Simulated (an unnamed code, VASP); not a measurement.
# ZnO (zincite): VASP beside the unnamed code

Aim: how closely do two programs agree when they are given the same cell, functional and k mesh? The cell is taken from a series of runs on this material, whose earlier steps may have relaxed or scaled it; both programs get it as it stands.

Main program and level: unnamed code; plane waves, with VASP 6.6.1 beside it; dielectric response at PBE and single point at PBE.

### Step 1. Set-up

It takes space group P6_3mc (No. 186, hexagonal). The conventional cell has a = 3.249 Å, b = 3.249 Å, c = 5.206 Å, α = 90.00°, β = 90.00°, γ = 120.00°. Nearest to Zn lie 4 O at 1.97 to 1.98 Å. Nearest to O lie 4 Zn at 1.97 to 1.98 Å. Farther neighbours and most contacts between anions are not listed.

Structure file:

```
Zn O
1.0
     3.24931    0.00000    0.00000
    -1.62465    2.81398    0.00000
     0.00000    0.00000    5.20571
Zn O
2 2
Direct
  0.66667 0.33333 0.00000
  0.33333 0.66667 0.50000
  0.33333 0.66667 0.87901
  0.66667 0.33333 0.37901
```

### Step 2. VASP: dielectric response, PBE

The response to a field tests empty states and converges slowly with the mesh.

Lines of VASP's logs that name or quote its potential files are left out.

The input, INCAR:

```
SYSTEM = ZnO
PREC = Accurate
ENCUT = 520
EDIFF = 1E-08
NELM = 100
ISMEAR = 0
SIGMA = 0.01
LREAL = .FALSE.
ALGO = Normal
GGA = PE
NBANDS = 24
LORBIT = 11
LWAVE = .FALSE.
LCHARG = .FALSE.
KPAR = 2
ISIF = 2
LEPSILON = .TRUE.
```

The input, POSCAR:

```
ZnO
1.0
    3.2493080000      0.0000000000      0.0000000000
   -1.6246540000      2.8139832727      0.0000000000
    0.0000000000      0.0000000000      5.2057090000
Zn O
2 2
Direct
    0.6666666667      0.3333333333      0.0000000000
    0.3333333333      0.6666666667      0.5000000000
    0.3333333333      0.6666666667      0.8790100000
    0.6666666667      0.3333333333      0.3790100000
```

The input, KPOINTS:

```
Automatic mesh
0
Gamma
18 18 8
0 0 0
```

Potentials, in the order of the species: Zn and O (PBE family, release 64).

Started as:

```bash
$ mpirun -np 2 vasp_std
```

Numbers of over 12 decimals in the logs are rounded to 6 here.

The log of the run:

```text
[banner, memory and clock lines left out]
running    2 mpi-ranks, on    1 nodes
 distrk:  each k-point on    1 cores,    2 groups
 distr:  one band on    1 cores,    1 groups

 POSCAR found type information on POSCAR ZnO
 POSCAR found :  2 types and       4 ions
 LDA part: xc-table for (Slater+PW92), standard interpolation
 POSCAR, INCAR and KPOINTS ok, starting setup
 FFT: planning ... GRIDC
 FFT: planning ... GRID_SOFT
 FFT: planning ... GRID
 WAVECAR not read
 entering main loop
       N       E                     dE             d eps       ncg     rms          rms(c)
DAV:   1     0.287005374448E+03    0.28701E+03   -0.18707E+04  8896   0.220E+03
DAV:   2     0.671853619629E+01   -0.28029E+03   -0.26624E+03  9768   0.426E+02
DAV:   3    -0.206393638368E+02   -0.27358E+02   -0.27158E+02 10104   0.140E+02
DAV:   4    -0.210617909088E+02   -0.42243E+00   -0.42219E+00 10296   0.184E+01
DAV:   5    -0.210643696231E+02   -0.25787E-02   -0.25787E-02 10096   0.136E+00    0.147E+01
DAV:   6    -0.176678645261E+02    0.33965E+01   -0.89709E+00 15096   0.667E+01    0.905E+00
DAV:   7    -0.178526973831E+02   -0.18483E+00   -0.27468E+00  9160   0.182E+01    0.537E+00
DAV:   8    -0.178678655231E+02   -0.15168E-01   -0.61128E-01 13400   0.793E+00    0.167E+00
DAV:   9    -0.178149213792E+02    0.52944E-01   -0.12891E-01 13672   0.678E+00    0.313E-01
DAV:  10    -0.178179624720E+02   -0.30411E-02   -0.44567E-02  8952   0.147E+00    0.145E-01
DAV:  11    -0.178179565681E+02    0.59039E-05   -0.94732E-04 12144   0.327E-01    0.293E-02
DAV:  12    -0.178180107267E+02   -0.54159E-04   -0.72924E-05  9960   0.927E-02    0.298E-02
DAV:  13    -0.178180072664E+02    0.34603E-05   -0.18303E-05 12072   0.847E-02    0.111E-02
DAV:  14    -0.178180060855E+02    0.11809E-05   -0.80777E-06 10520   0.348E-02    0.414E-03
DAV:  15    -0.178180055862E+02    0.49927E-06   -0.13454E-06 11832   0.110E-02    0.111E-03
DAV:  16    -0.178180055300E+02    0.56245E-07   -0.13644E-07  9392   0.328E-03    0.980E-04
DAV:  17    -0.178180055134E+02    0.16536E-07   -0.36316E-08  8144   0.206E-03    0.212E-04
DAV:  18    -0.178180055169E+02   -0.35034E-08   -0.64289E-09  4888   0.733E-04
   1 F= -.17818006E+02 E0= -.17818006E+02  d E =-.792896E-18
 Linear response reoptimize wavefunctions to high precision
DAV:   1    -0.178180055259E+02   -0.90004E-08   -0.18946E-09  5112   0.585E-04
DAV:   2    -0.178180055260E+02   -0.60027E-10   -0.20819E-10  4728   0.146E-04
 Linear response G [H, r] |phi>, progress :
  Direction:   1
       N       E                     dE             d eps       ncg     rms
RMM:   1    -0.880834203375E+02   -0.88083E+02    0.37043E+02 18259   0.110E+02
 LRF_COMMUTATOR internal error: the vector H(1)-e(1) S(1) |phi(0)> is not orthog
 onal to |phi(0)> (-1.047150849176545E-004,1.725572809641029E-014)
 LRF_COMMUTATOR internal error: the vector H(1)-e(1) S(1) |phi(0)> is not orthog
 onal to |phi(0)> (1.047150829253662E-004,5.866140906363171E-014)
RMM:   2    -0.930631237260E+02   -0.49797E+01   -0.11369E+01 12945   0.374E+01
 LRF_COMMUTATOR internal error: the vector H(1)-e(1) S(1) |phi(0)> is not orthog
 onal to |phi(0)> (-1.047150849148443E-004,8.298917109073045E-015)
 LRF_COMMUTATOR internal error: the vector H(1)-e(1) S(1) |phi(0)> is not orthog
 onal to |phi(0)> (1.047150829205923E-004,5.388051116383963E-014)
RMM:   3    -0.935472936538E+02   -0.48417E+00   -0.99573E-01 15709   0.738E+00
RMM:   4    -0.935489272911E+02   -0.16336E-02   -0.17194E-02 15082   0.104E+00
RMM:   5    -0.935490916661E+02   -0.16437E-03   -0.10420E-03 16079   0.230E-01
RMM:   6    -0.935490982620E+02   -0.65959E-05   -0.51497E-05 15750   0.421E-02
RMM:   7    -0.935490993649E+02   -0.11029E-05   -0.92186E-06 16053   0.103E-02
RMM:   8    -0.935490989847E+02    0.38016E-06   -0.14598E-06 15451   0.264E-03
RMM:   9    -0.935490990784E+02   -0.93701E-07   -0.77303E-06 11887   0.883E-04
RMM:  10    -0.935490990591E+02    0.19330E-07    0.68060E-06  9794   0.456E-04
RMM:  11    -0.935490990336E+02    0.25522E-07    0.12176E-05  8548   0.347E-04
RMM:  12    -0.935490990607E+02   -0.27079E-07    0.10791E-05  7670   0.330E-04
RMM:  13    -0.935490990335E+02    0.27189E-07   -0.16510E-06  7409   0.320E-04
RMM:  14    -0.935490990591E+02   -0.25684E-07    0.33788E-06  7267   0.323E-04
 Linear response G [H, r] |phi>, progress :
  Direction:   2
       N       E                     dE             d eps       ncg     rms
RMM:   1    -0.931777363319E+02   -0.93178E+02    0.28545E+02 18151   0.108E+02
 LRF_COMMUTATOR internal error: the vector H(1)-e(1) S(1) |phi(0)> is not orthog
 onal to |phi(0)> (-1.046876390719438E-004,-1.319430675827959E-014)
 LRF_COMMUTATOR internal error: the vector H(1)-e(1) S(1) |phi(0)> is not orthog
 onal to |phi(0)> (1.046876402653885E-004,-5.856426454897701E-015)
RMM:   2    -0.987683583257E+02   -0.55906E+01   -0.11095E+01 13132   0.360E+01
 LRF_COMMUTATOR internal error: the vector H(1)-e(1) S(1) |phi(0)> is not orthog
[...]
LRF_COMMUTATOR internal error: the vector H(1)-e(1) S(1) |phi(0)> is not orthog
 onal to |phi(0)> (-1.025981224946331E-004,-1.857281689554569E-013)
 LRF_COMMUTATOR internal error: the vector H(1)-e(1) S(1) |phi(0)> is not orthog
 onal to |phi(0)> (1.013820049993435E-004,6.487865800153259E-016)
 LRF_COMMUTATOR internal error: the vector H(1)-e(1) S(1) |phi(0)> is not orthog
[...]
RMM:   6    -0.498933292390E+00   -0.11920E-06   -0.15706E-07 14429   0.121E-03
RMM:   7    -0.498933331940E+00   -0.39550E-07   -0.59594E-08  8528   0.325E-04
RMM:   8    -0.498933326367E+00    0.55727E-08    0.46478E-08  7168   0.119E-04
 change of polarisation eV/A/(eV/A) component  1 :     0.998    -0.336    -0.135
 dielectric tensor                  component  1 :     4.794    -1.276    -0.515
 Linear response to external field (no local field effect), progress :
  Direction:   2
       N       E                     dE             d eps       ncg     rms          rms(c)
RMM:   1    -0.528904225414E+00   -0.52890E+00   -0.22674E+00 11516   0.471E+00
RMM:   2    -0.607470696465E+00   -0.78566E-01   -0.15142E-02 14578   0.119E+00
RMM:   3    -0.609638644063E+00   -0.21679E-02   -0.18328E-03 15134   0.194E-01
RMM:   4    -0.609668066937E+00   -0.29423E-04   -0.55029E-05 15672   0.301E-02
RMM:   5    -0.609668892132E+00   -0.82520E-06   -0.38874E-06 15804   0.547E-03
RMM:   6    -0.609669037174E+00   -0.14504E-06   -0.50347E-07 14275   0.127E-03
RMM:   7    -0.609669053630E+00   -0.16456E-07   -0.12007E-07  8739   0.351E-04
RMM:   8    -0.609669049914E+00    0.37162E-08   -0.19955E-08  7285   0.126E-04
 change of polarisation eV/A/(eV/A) component  2 :    -0.336     1.219    -0.117
 dielectric tensor                  component  2 :    -1.276     5.636    -0.445
 Linear response to external field (no local field effect), progress :
  Direction:   3
       N       E                     dE             d eps       ncg     rms          rms(c)
RMM:   1    -0.500875209410E+00   -0.50088E+00   -0.22470E+00 11658   0.460E+00
RMM:   2    -0.558637803967E+00   -0.57763E-01   -0.18781E-02 14215   0.112E+00
RMM:   3    -0.560552131657E+00   -0.19143E-02   -0.20670E-03 14798   0.178E-01
RMM:   4    -0.560571592780E+00   -0.19461E-04   -0.37944E-05 15432   0.257E-02
RMM:   5    -0.560572193788E+00   -0.60101E-06   -0.24490E-06 15337   0.447E-03
RMM:   6    -0.560572190789E+00    0.29986E-08   -0.15103E-07 13344   0.979E-04
RMM:   7    -0.560572207381E+00   -0.16592E-07   -0.61618E-08  8107   0.260E-04
RMM:   8    -0.560572203128E+00    0.42534E-08   -0.24679E-09  6901   0.963E-05
 change of polarisation eV/A/(eV/A) component  3 :    -0.136    -0.117     1.121
 dielectric tensor                  component  3 :    -0.515    -0.446     5.262
 Linear response to external field, progress :
  Direction:   1
       N       E                     dE             d eps       ncg     rms          rms(c)
RMM:   1    -0.483772200892E+00   -0.48377E+00   -0.20897E+00 43106   0.464E+00
RMM:   2    -0.552321151579E+00   -0.68549E-01   -0.15326E-02 54531   0.114E+00    0.109E+00
RMM:   3    -0.548604388040E+00    0.37168E-02   -0.52249E-03 54573   0.493E-01    0.629E-01
RMM:   4    -0.567396454364E+00   -0.18792E-01   -0.70585E-03 55711   0.635E-01    0.497E-02
RMM:   5    -0.569914639066E+00   -0.25182E-02   -0.33290E-04 54695   0.133E-01    0.155E-02
RMM:   6    -0.570626283203E+00   -0.71164E-03   -0.18855E-05 59260   0.287E-02    0.643E-03
RMM:   7    -0.570620418020E+00    0.58652E-05   -0.25603E-06 58124   0.855E-03    0.146E-03
RMM:   8    -0.570693287960E+00   -0.72870E-04   -0.26503E-07 59161   0.263E-03    0.398E-04
RMM:   9    -0.570689682306E+00    0.36057E-05   -0.74960E-08 57605   0.592E-04    0.442E-05
RMM:  10    -0.570689498797E+00    0.18351E-06    0.18672E-08 47795   0.136E-04    0.189E-05
RMM:  11    -0.570689464884E+00    0.33913E-07   -0.68497E-09 28334   0.546E-05    0.310E-06
 change of polarisation eV/A/(eV/A) component  1 :     1.079    -0.053     0.000
 dielectric tensor                  component  1 :     5.104    -0.203     0.000
 Linear response to external field, progress :
  Direction:   2
       N       E                     dE             d eps       ncg     rms          rms(c)
RMM:   1    -0.484103100432E+00   -0.48410E+00   -0.20930E+00 43097   0.462E+00
RMM:   2    -0.552313102784E+00   -0.68210E-01   -0.15238E-02 54504   0.114E+00    0.109E+00
RMM:   3    -0.548604195992E+00    0.37089E-02   -0.51433E-03 54438   0.493E-01    0.629E-01
RMM:   4    -0.567413399849E+00   -0.18809E-01   -0.71005E-03 55872   0.637E-01    0.499E-02
RMM:   5    -0.569647352785E+00   -0.22340E-02   -0.31683E-04 54052   0.130E-01    0.195E-02
RMM:   6    -0.570614777665E+00   -0.96742E-03   -0.24624E-05 58969   0.356E-02    0.658E-03
RMM:   7    -0.570612111685E+00    0.26660E-05   -0.10612E-06 58636   0.606E-03    0.342E-03
RMM:   8    -0.570676117154E+00   -0.64005E-04   -0.69031E-07 57591   0.515E-03    0.456E-04
RMM:   9    -0.570694968019E+00   -0.18851E-04    0.56401E-08 59534   0.107E-03    0.196E-04
RMM:  10    -0.570688963658E+00    0.60044E-05    0.42924E-08 52824   0.259E-04    0.261E-05
RMM:  11    -0.570689114190E+00   -0.15053E-06    0.33795E-08 37395   0.768E-05    0.108E-05
RMM:  12    -0.570689027934E+00    0.86256E-07   -0.11385E-08 28672   0.533E-05    0.132E-06
 change of polarisation eV/A/(eV/A) component  2 :    -0.112     1.079    -0.000
 dielectric tensor                  component  2 :    -0.426     5.104    -0.000
 Linear response to external field, progress :
  Direction:   3
       N       E                     dE             d eps       ncg     rms          rms(c)
RMM:   1    -0.500875209413E+00   -0.50088E+00   -0.22470E+00 11658   0.460E+00
RMM:   2    -0.558638153986E+00   -0.57763E-01   -0.18785E-02 14209   0.112E+00    0.108E+00
RMM:   3    -0.556458070522E+00    0.21801E-02   -0.48158E-03 14614   0.452E-01    0.621E-01
RMM:   4    -0.575375033419E+00   -0.18917E-01   -0.54156E-03 14787   0.563E-01    0.464E-02
RMM:   5    -0.576985913620E+00   -0.16109E-02   -0.16757E-04 13944   0.999E-02    0.238E-02
RMM:   6    -0.578353235080E+00   -0.13673E-02   -0.40231E-05 15182   0.460E-02    0.615E-03
RMM:   7    -0.578425926590E+00   -0.72692E-04   -0.10401E-06 15122   0.772E-03    0.156E-03
RMM:   8    -0.578503287858E+00   -0.77361E-04    0.88625E-09 15446   0.277E-03    0.413E-04
RMM:   9    -0.578506065322E+00   -0.27775E-05    0.74561E-08 15720   0.742E-04    0.182E-04
RMM:  10    -0.578507634266E+00   -0.15689E-05   -0.39325E-09 14317   0.374E-04    0.317E-05
RMM:  11    -0.578508106854E+00   -0.47259E-06   -0.29847E-08  8045   0.597E-05    0.130E-05
RMM:  12    -0.578507898109E+00    0.20874E-06   -0.40622E-08  8419   0.629E-05    0.303E-06
 change of polarisation eV/A/(eV/A) component  3 :    -0.135    -0.116     1.097
 dielectric tensor                  component  3 :    -0.512    -0.443     5.169
 Born effective charges drift removed
```

Hardware: 2 MPI ranks of AMD EPYC 7R43 (Zen 3), shared host.

Parts of OUTCAR (step 2):

```text
ion  position               nearest neighbor table
   1  0.667  0.333  0.000-   4 1.97   3 1.98   3 1.98   3 1.98
   2  0.333  0.667  0.500-   3 1.97   4 1.98   4 1.98   4 1.98
   3  0.333  0.667  0.879-   2 1.97   1 1.98   1 1.98   1 1.98
   4  0.667  0.333  0.379-   1 1.97   2 1.98   2 1.98   2 1.98

  LATTYP: Found a hexagonal cell.
 ALAT       =     3.2493080000
 C/A-ratio  =     1.6020977390

 Subroutine GETGRP returns: Found 12 space group operations
 (whereof  6 operations were pure point group operations)

The static configuration has the point symmetry C_3v.
 The point group associated with its full space group is C_6v.

 Found    185 irreducible k-points:

   k-points           NKPTS =    185   k-points in BZ     NKDIM =    185   number of bands    NBANDS=     24

   dimension x,y,z NGX =    24 NGY =   24 NGZ =   40
   dimension x,y,z NGXF=    48 NGYF=   48 NGZF=   80

   ENCUT  =  520.0 eV  38.22 Ry    6.18 a.u.   6.04  6.04  9.68*2*pi/ulx,y,z

   NELECT =      36.0000    total number of electrons

 k-points in reciprocal lattice and weights: Automatic mesh
   0.00000000  0.00000000  0.00000000       0.000
   0.05555556  0.00000000  0.00000000       0.002
   0.11111111  0.00000000  0.00000000       0.002
   0.16666667  0.00000000  0.00000000       0.002
   0.22222222  0.00000000  0.00000000       0.002
   0.27777778 -0.00000000  0.00000000       0.002
   0.33333333  0.00000000  0.00000000       0.002
   0.38888889  0.00000000  0.00000000       0.002
   0.44444444  0.00000000  0.00000000       0.002
[...]
0.33333333  0.27777778  0.50000000       0.005
   0.33333333  0.33333333  0.50000000       0.001

 average (electrostatic) potential at core
       1 -35.8013       2 -35.8013       3 -73.1452       4 -73.1452

  Total        1.6203856      1.6203856      2.1494895      0.0000000     -0.0000000      0.0000000
  in kB       54.5427064     54.5427064     72.3525157      0.0000000     -0.0000000      0.0000000
  external PRESSURE =      60.4793095 kB  Pullay stress =       0.0000000 kB

  energy-cutoff  :      520.00
  volume of cell :       47.60
      direct lattice vectors                 reciprocal lattice vectors
     3.249308000  0.000000000  0.000000000     0.307757836  0.177684070  0.000000000
    -1.624654000  2.813983273  0.000000000     0.000000000  0.355368139  0.000000000
     0.000000000  0.000000000  5.205709000     0.000000000  0.000000000  0.192096792

 POSITION                                       TOTAL-FORCE (eV/Angst)
 -----------------------------------------------------------------------------------
      1.62465      0.93799      0.00000         0.000000      0.000000     -0.074954
     -0.00000      1.87599      2.60285         0.000000     -0.000000     -0.074954
     -0.00000      1.87599      4.57587        -0.000000      0.000000      0.074954
      1.62465      0.93799      1.97302        -0.000000      0.000000      0.074954
 -----------------------------------------------------------------------------------
    total drift:                               -0.000000     -0.000000     -0.000163

 MACROSCOPIC STATIC DIELECTRIC TENSOR (including local field effects in DFT)
 ------------------------------------------------------
           5.103785    -0.000000     0.000000
           0.000000     5.103785     0.000000
           0.000000    -0.000000     5.169311
 ------------------------------------------------------

 PIEZOELECTRIC TENSOR (including local field effects)  for field in x, y, z        (C/m^2)
          XX          YY          ZZ          XY          YZ          ZX
  --------------------------------------------------------------------------------
  x     0.00000     0.00000     0.00000     0.00000     0.00000     0.39809
  y     0.00000    -0.00000     0.00000     0.00000     0.39809     0.00000
  z     0.37632     0.37632    -0.76205     0.00000     0.00000     0.00000

 BORN EFFECTIVE CHARGES (including local field effects) (in |e|, cummulative output)
 ---------------------------------------------------------------------------------
 ion    1
    1     2.10263     0.00000     0.00000
    2     0.00000     2.10263     0.00000
    3     0.00000    -0.00000     2.15325
 ion    2
    1     2.10263     0.00000    -0.00000
    2     0.00000     2.10263     0.00000
    3     0.00000     0.00000     2.15325
 ion    3
    1    -2.10263     0.00000     0.00000
    2     0.00000    -2.10263     0.00000
    3     0.00000    -0.00000    -2.15325
 ion    4
    1    -2.10263    -0.00000    -0.00000
    2     0.00000    -2.10263     0.00000
    3     0.00000     0.00000    -2.15325
```

Energies printed during the response cycles are not total energies of the cell. With a direct gap this small, the dielectric response converges slowly with the mesh, so tensor and charges are uncertain; a mesh that holds the point of the least gap tends to give too large a tensor.

(Part 1 of 2 ends here.)

[Lines on the potential files, build, host, timing and source positions are cut from VASP's logs without a mark.]

[Logs are printed without paths, hosts, clocks, repeated set-up lines and the standing remarks that a program may print on its own settings, such as how far it seeks lower states.]

[Hosts, paths, dates, database ids (printed as entryN), source tags and the programs' standing remarks are cut or masked in the printed files.]
